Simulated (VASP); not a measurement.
# NaIrO3 (Cmcm) in VASP: single point with PBE

Aim: the single point of NaIrO3 with PBE.

Everything below comes from runs of VASP 6.6.1. Logs are shortened: lines on timing, memory, paths and dates and some standing lists are left out, and cuts for length are marked.

## 1. Starting point

It takes space group Cmcm (No. 63, orthorhombic). The conventional cell has a = 3.100 Å, b = 10.410 Å, c = 7.220 Å, α = 90.00°, β = 90.00°, γ = 90.00°. Around Na (site symmetry m2m) lie 8 O at 2.40 to 2.62 Å. Ir (site symmetry 2/m) is surrounded by 6 O at 1.95 to 1.99 Å. Around O (site symmetry m2m) lie 2 Ir at 1.95 Å. Around O (site symmetry m) lie 2 Ir at 1.99 Å.

The cell is a database's computed one.

## 2. Single point, PBE

Input file INCAR:

```
SYSTEM = NaIrO3
PREC = Accurate ; ENCUT = 520
EDIFF = 1E-6 ; ISMEAR = 0
SIGMA = 0.05 ; LREAL = .False.
LASPH = .True. ; NELM = 100
ALGO = Fast ; ISIF = 2
LWAVE = .False. ; LCHARG = .True.
GGA = PE ; LELF = .True.
LVHAR = .True. ; NBANDS = 45
```

Input file KPOINTS:

```
Automatic mesh
0
Gamma
  8 8 4
  0 0 0
```

Input file POSCAR:

```
NaIrO3
1.0
    1.5502246488     -5.2047914373      0.0000000000
    1.5502246488      5.2047914373      0.0000000000
    0.0000000000      0.0000000000      7.2200305356
Na Ir O
2 2 6
Direct
    0.2474688752      0.7525311248      0.2500000000
    0.7525311248      0.2474688752      0.7500000000
    0.5000000000      0.5000000000      0.5000000000
    0.5000000000      0.5000000000      0.0000000000
    0.5717331867      0.4282668133      0.2500000000
    0.4282668133      0.5717331867      0.7500000000
    0.8873866591      0.1126133409      0.4429344559
    0.1126133409      0.8873866591      0.5570655441
    0.8873866591      0.1126133409      0.0570655441
    0.1126133409      0.8873866591      0.9429344559
```

Potentials or basis: VASP PAW PBE potentials, release 64 (Na_pv, Ir, O).

Started as:

```console
$ cat potpaw_PBE.64/Na_pv/POTCAR potpaw_PBE.64/Ir/POTCAR potpaw_PBE.64/O/POTCAR > POTCAR
$ mpirun -np 1 vasp_std > vasp.out
```

OUTCAR:

```text
SYSTEM = NaIrO3
   PREC = Accurate
   ENCUT = 520
   EDIFF = 1E-6
   ISMEAR = 0
   LREAL = .False.
   LASPH = .True.
   NELM = 100
   ISIF = 2
   GGA = PE

 ion  position               nearest neighbor table
   1  0.247  0.753  0.250-
   2  0.753  0.247  0.750-
   3  0.500  0.500  0.500-   5 1.95   6 1.95   8 1.99   7 1.99   8 1.99   7 1.99
   4  0.500  0.500  0.000-   5 1.95   6 1.95  10 1.99   9 1.99  10 1.99   9 1.99
   5  0.572  0.428  0.250-   3 1.95   4 1.95
   6  0.428  0.572  0.750-   3 1.95   4 1.95
   7  0.887  0.113  0.443-   3 1.99   3 1.99
   8  0.113  0.887  0.557-   3 1.99   3 1.99
   9  0.887  0.113  0.057-   4 1.99   4 1.99
  10  0.113  0.887  0.943-   4 1.99   4 1.99

  LATTYP: Found a base centered orthorhombic cell.
 ALAT       =     3.1004492976
 B/A-ratio  =     3.3574433495
 C/A-ratio  =     2.3287045981

  Lattice vectors:

 A1 = (   1.5502246488,  -5.2047914373,   0.0000000000)
 A2 = (   1.5502246488,   5.2047914373,   0.0000000000)
 A3 = (   0.0000000000,   0.0000000000,   7.2200305356)

Analysis of symmetry for initial positions (statically):
=====================================================================
 Subroutine PRICEL returns:
 Original cell was already a primitive cell.

 Routine SETGRP: Setting up the symmetry group for a
 base centered orthorhombic supercell.

 Subroutine GETGRP returns: Found  8 space group operations
 (whereof  4 operations were pure point group operations)
 out of a pool of  8 trial point group operations.

The static configuration has the point symmetry C_2h.
 The point group associated with its full space group is D_2h.

Analysis of symmetry for dynamics (positions and initial velocities):
=====================================================================
 Subroutine PRICEL returns:
 Original cell was already a primitive cell.

 Routine SETGRP: Setting up the symmetry group for a
 base centered orthorhombic supercell.

 Subroutine GETGRP returns: Found  8 space group operations
 (whereof  4 operations were pure point group operations)
 out of a pool of  8 trial point group operations.

The dynamic configuration has the point symmetry C_2h.
 The point group associated with its full space group is D_2h.

 Subroutine INISYM returns: Found  8 space group operations
 (whereof  4 operations are pure point group operations),
 and found     1 'primitive' translations

----------------------------------------------------------------------------------------

                                     Primitive cell

  volume of cell :     116.5110

  direct lattice vectors                    reciprocal lattice vectors
     1.550224649 -5.204791437  0.000000000     0.322533899 -0.096065329  0.000000000
     1.550224649  5.204791437  0.000000000     0.322533899  0.096065329  0.000000000
     0.000000000  0.000000000  7.220030536     0.000000000  0.000000000  0.138503569

  length of vectors
     5.430750442  5.430750442  7.220030536     0.336536273  0.336536273  0.138503569

  position of ions in fractional coordinates (direct lattice)
     0.247468875  0.752531125  0.250000000
     0.752531125  0.247468875  0.750000000
     0.500000000  0.500000000  0.500000000
     0.500000000  0.500000000  0.000000000
     0.571733187  0.428266813  0.250000000
     0.428266813  0.571733187  0.750000000
     0.887386659  0.112613341  0.442934456
     0.112613341  0.887386659  0.557065544
     0.887386659  0.112613341  0.057065544
     0.112613341  0.887386659  0.942934456

  ion indices of the primitive-cell ions
   primitive index   ion index
                 1           1
                 2           2
                 3           3
                 4           4
                 5           5
                 6           6
                 7           7
                 8           8
                 9           9
                10          10

----------------------------------------------------------------------------------------

 KPOINTS: Automatic mesh

Automatic generation of k-mesh.
 Grid dimensions read from file:
 generate k-points for:    8    8    4

 Generating k-lattice:

  Cartesian coordinates                     Fractional coordinates (reciprocal lattice)
     0.040316737 -0.012008166  0.000000000     0.125000000  0.000000000  0.000000000
     0.040316737  0.012008166  0.000000000     0.000000000  0.125000000  0.000000000
     0.000000000  0.000000000  0.034625892     0.000000000  0.000000000  0.250000000

  Length of vectors
     0.042067034  0.042067034  0.034625892

  Shift w.r.t. Gamma in fractional coordinates (k-lattice)
     0.000000000  0.000000000  0.000000000

 Subroutine IBZKPT returns following result:
 ===========================================

 Found     63 irreducible k-points:

 Following reciprocal coordinates:
            Coordinates               Weight
  0.000000  0.000000  0.000000      1.000000
  0.125000  0.000000  0.000000      4.000000
  0.250000  0.000000  0.000000      4.000000
  0.375000  0.000000  0.000000      4.000000
  0.500000  0.000000  0.000000      2.000000
  0.125000  0.125000  0.000000      2.000000
[... 16 lines left out ...]
  0.125000  0.000000  0.250000      8.000000
  0.250000  0.000000  0.250000      8.000000
 [... further k-points ...]
   k-points           NKPTS =     63   k-points in BZ     NKDIM =     63   number of bands    NBANDS=     45
   number of dos      NEDOS =    301   number of ions     NIONS =     10
   total plane-waves  NPLWV =  86400
   dimension x,y,z NGX =    40 NGY =   40 NGZ =   54
   dimension x,y,z NGXF=    80 NGYF=   80 NGZF=  108
   ions per type =               2   2   6
   NGX,Y,Z   is equivalent  to a cutoff of  12.24, 12.24, 12.43 a.u.
   NGXF,Y,Z  is equivalent  to a cutoff of  24.49, 24.49, 24.87 a.u.
 SYSTEM =  NaIrO3
   PREC   = accura    normal or accurate (medium, high low for compatibility)
   ISTART =      0    job   : 0-new  1-cont  2-samecut
   ICHARG =      2    charge: 1-file 2-atom 10-const
   ISPIN  =      1    spin polarized calculation?
   LNONCOLLINEAR =      F non collinear calculations
   LSORBIT =      F    spin-orbit coupling
   LASPH  =      T    aspherical Exc in radial PAW
   ENCUT  =  520.0 eV  38.22 Ry    6.18 a.u.  10.10 10.10 13.42*2*pi/ulx,y,z
   NELM   =    100;   NELMIN=  2; NELMDL= -5     # of ELM steps
   EDIFF  = 0.1E-05   stopping-criterion for ELM
   LREAL  =      F    real-space projection
   EDIFFG = 0.1E-04   stopping-criterion for IOM
   NSW    =      0    number of steps for IOM
   IBRION =     -1    ionic relax: 0-MD 1-quasi-New 2-CG
   NFREE  =      0    steps in history (QN), initial steepest desc. (CG)
   ISIF   =      2    stress and relaxation
   ISYM   =      2    0-nonsym 1-usesym 2-fastsym
   POTIM  = 0.5000    time-step for ionic-motion
   TEBEG  =    0.0;   TEEND  =   0.0 temperature during run
   PSTRESS=    0.0 pullay stress
   NELECT =      68.0000    total number of electrons
   NUPDOWN=      -1.0000    fix difference up-down
   EMIN   =  10.00;   EMAX   =-10.00  energy-range for DOS
   EFERMI =   0.00;   METHOD = LEGACY
   ISMEAR =     0;   SIGMA  =   0.05  broadening in eV -4-tet -1-fermi 0-gaus
   EFERMI_NEDOS =   21; number of points for ismear=-14 and -15
   IALGO  =     68    algorithm
   IMIX   =      4    mixing-type and parameters
     AMIX     =   0.40;   BMIX     =  1.00
     AMIX_MAG =   1.60;   BMIX_MAG =  1.00
  volume/ion in A,a.u.               =      11.65        78.63
  Fermi-wavevector in a.u.,A,eV,Ry     =   1.368114  2.585360 25.466495  1.871735
  Thomas-Fermi vector in A             =   2.494106
   LORBIT       =      0    0 simple, 1 ext, 2 COOP (PROOUT), +10 PAW based schemes
   GGA     = PE    functional components
   LHFCALC =     F    Hartree Fock is set to
   AEXX    =    0.0000 exact exchange contribution
   IVDW    =     0    specifies the selected vdW correction
   LEPSILON=     F    determine dielectric tensor
   LRPA    =     F    only Hartree local field effects (RPA)
 non-spin polarized calculation
 RMM-DIIS sequential band-by-band and
 Gauss-broadening in eV      SIGMA  =   0.05
  energy-cutoff  :      520.00
  volume of cell :      116.51
 maximum number of plane-waves:      3170
   NGX = 21   NGY = 21   NGZ = 27

 number of electron      67.9999973 magnetization

 Free energy of the ion-electron system (eV)
  ---------------------------------------------------
  ext. energy  EPLUGINS =         0.00000000
  ---------------------------------------------------
  free energy    TOTEN  =       -60.69310242 eV

  energy without entropy =      -60.68924109  energy(sigma->0) =      -60.69117175

 E-fermi :   3.5822     XC(G=0): -10.7122

 val. band max:        3.5735779576   @ k =   0.1250   0.0000   0.0000
 cond. band min:       3.5823344102   @ k =   0.5000   0.2500   0.2500
 fundamental gap:      0.0087564526
 Fermi energy:         3.5821796597

 k-point     1 :       0.0000    0.0000    0.0000
  band No.  band energies     occupation
      1     -18.8437      2.00000
      2     -18.8333      2.00000
      3     -18.8216      2.00000
      4     -18.7972      2.00000
      5     -18.7456      2.00000
      6     -18.7432      2.00000
[... 37 lines left out ...]
     44      12.9734      0.00000
     45      14.0940      0.00000

 k-point     2 :       0.1250    0.0000    0.0000
  band No.  band energies     occupation
      1     -18.8376      2.00000
      2     -18.8278      2.00000
      3     -18.8163      2.00000
      4     -18.7957      2.00000
      5     -18.7656      2.00000
      6     -18.7644      2.00000
[... 1048 lines left out ...]
 k-point    24 :       0.2500    0.0000    0.2500
  band No.  band energies     occupation
      1     -18.8227      2.00000
      2     -18.8191      2.00000
      3     -18.8126      2.00000
      4     -18.8084      2.00000
      5     -18.8029      2.00000
      6     -18.7945      2.00000
[... 37 lines left out ...]
     44      13.8003      0.00000
     45      14.4720      0.00000

 [... further k-points ...]

------------------------ aborting loop because EDIFF is reached ----------------------------------------

  FORCE on cell =-STRESS in cart. coord.  units (eV):
  Direction    XX          YY          ZZ          XY          YZ          ZX
  --------------------------------------------------------------------------------------
  -------------------------------------------------------------------------------------
  Total        1.4715538      0.9955323      1.1447440      0.0000000     -0.0000000      0.0000000
  in kB       20.2357690     13.6898581     15.7417122      0.0000000     -0.0000000      0.0000000
  external PRESSURE =      16.5557798 kB  Pullay stress =       0.0000000 kB

 VOLUME and BASIS-vectors are now :
 -----------------------------------------------------------------------------
  energy-cutoff  :      520.00
  volume of cell :      116.51
      direct lattice vectors                 reciprocal lattice vectors
     1.550224649 -5.204791437  0.000000000     0.322533899 -0.096065329  0.000000000
     1.550224649  5.204791437  0.000000000     0.322533899  0.096065329  0.000000000
     0.000000000  0.000000000  7.220030536     0.000000000  0.000000000  0.138503569

 POSITION                                       TOTAL-FORCE (eV/Angst)
 -----------------------------------------------------------------------------------
      1.55022      2.62874      1.80501        -0.000000     -0.007031      0.000000
      1.55022     -2.62874      5.41502        -0.000000      0.007031     -0.000000
      1.55022      0.00000      3.61002        -0.000000      0.000000      0.000000
      1.55022      0.00000      0.00000         0.000000      0.000000      0.000000
      1.55022     -0.74671      1.80501        -0.000000     -0.133702      0.000000
      1.55022      0.74671      5.41502        -0.000000      0.133702      0.000000
      1.55022     -4.03253      3.19800        -0.000000      0.189635     -0.071199
      1.55022      4.03253      4.02203        -0.000000     -0.189635      0.071199
      1.55022     -4.03253      0.41201        -0.000000      0.189635      0.071199
      1.55022      4.03253      6.80802        -0.000000     -0.189635     -0.071199
 -----------------------------------------------------------------------------------
    total drift:                               -0.000000     -0.000000      0.000000

  FREE ENERGIE OF THE ION-ELECTRON SYSTEM (eV)
  ---------------------------------------------------
  free  energy   TOTEN  =       -60.6931024204 eV

  energy  without entropy=      -60.6892410886  energy(sigma->0) =      -60.69117175
```

Wall time 7.3 min (1 thread of Intel Xeon Platinum 8488C (Sapphire Rapids), shared host); peak memory 0.46 GiB.

Results:

- Free energy: -60.6931 eV
- Pressure: 1.7 GPa
- Largest force: 0.203 eV/Å
- Band gap on the k mesh: none (metal or under the smearing width)

Forces on the atoms (eV/Å):
```
Na   0.000 -0.007  0.000
Na   0.000  0.007  0.000
Ir   0.000  0.000  0.000
Ir   0.000  0.000  0.000
O    0.000 -0.134  0.000
O    0.000  0.134  0.000
O    0.000  0.190 -0.071
O    0.000 -0.190  0.071
O    0.000  0.190  0.071
O    0.000 -0.190 -0.071
```

The run has no spin-orbit coupling, so splittings on Ir are missing.
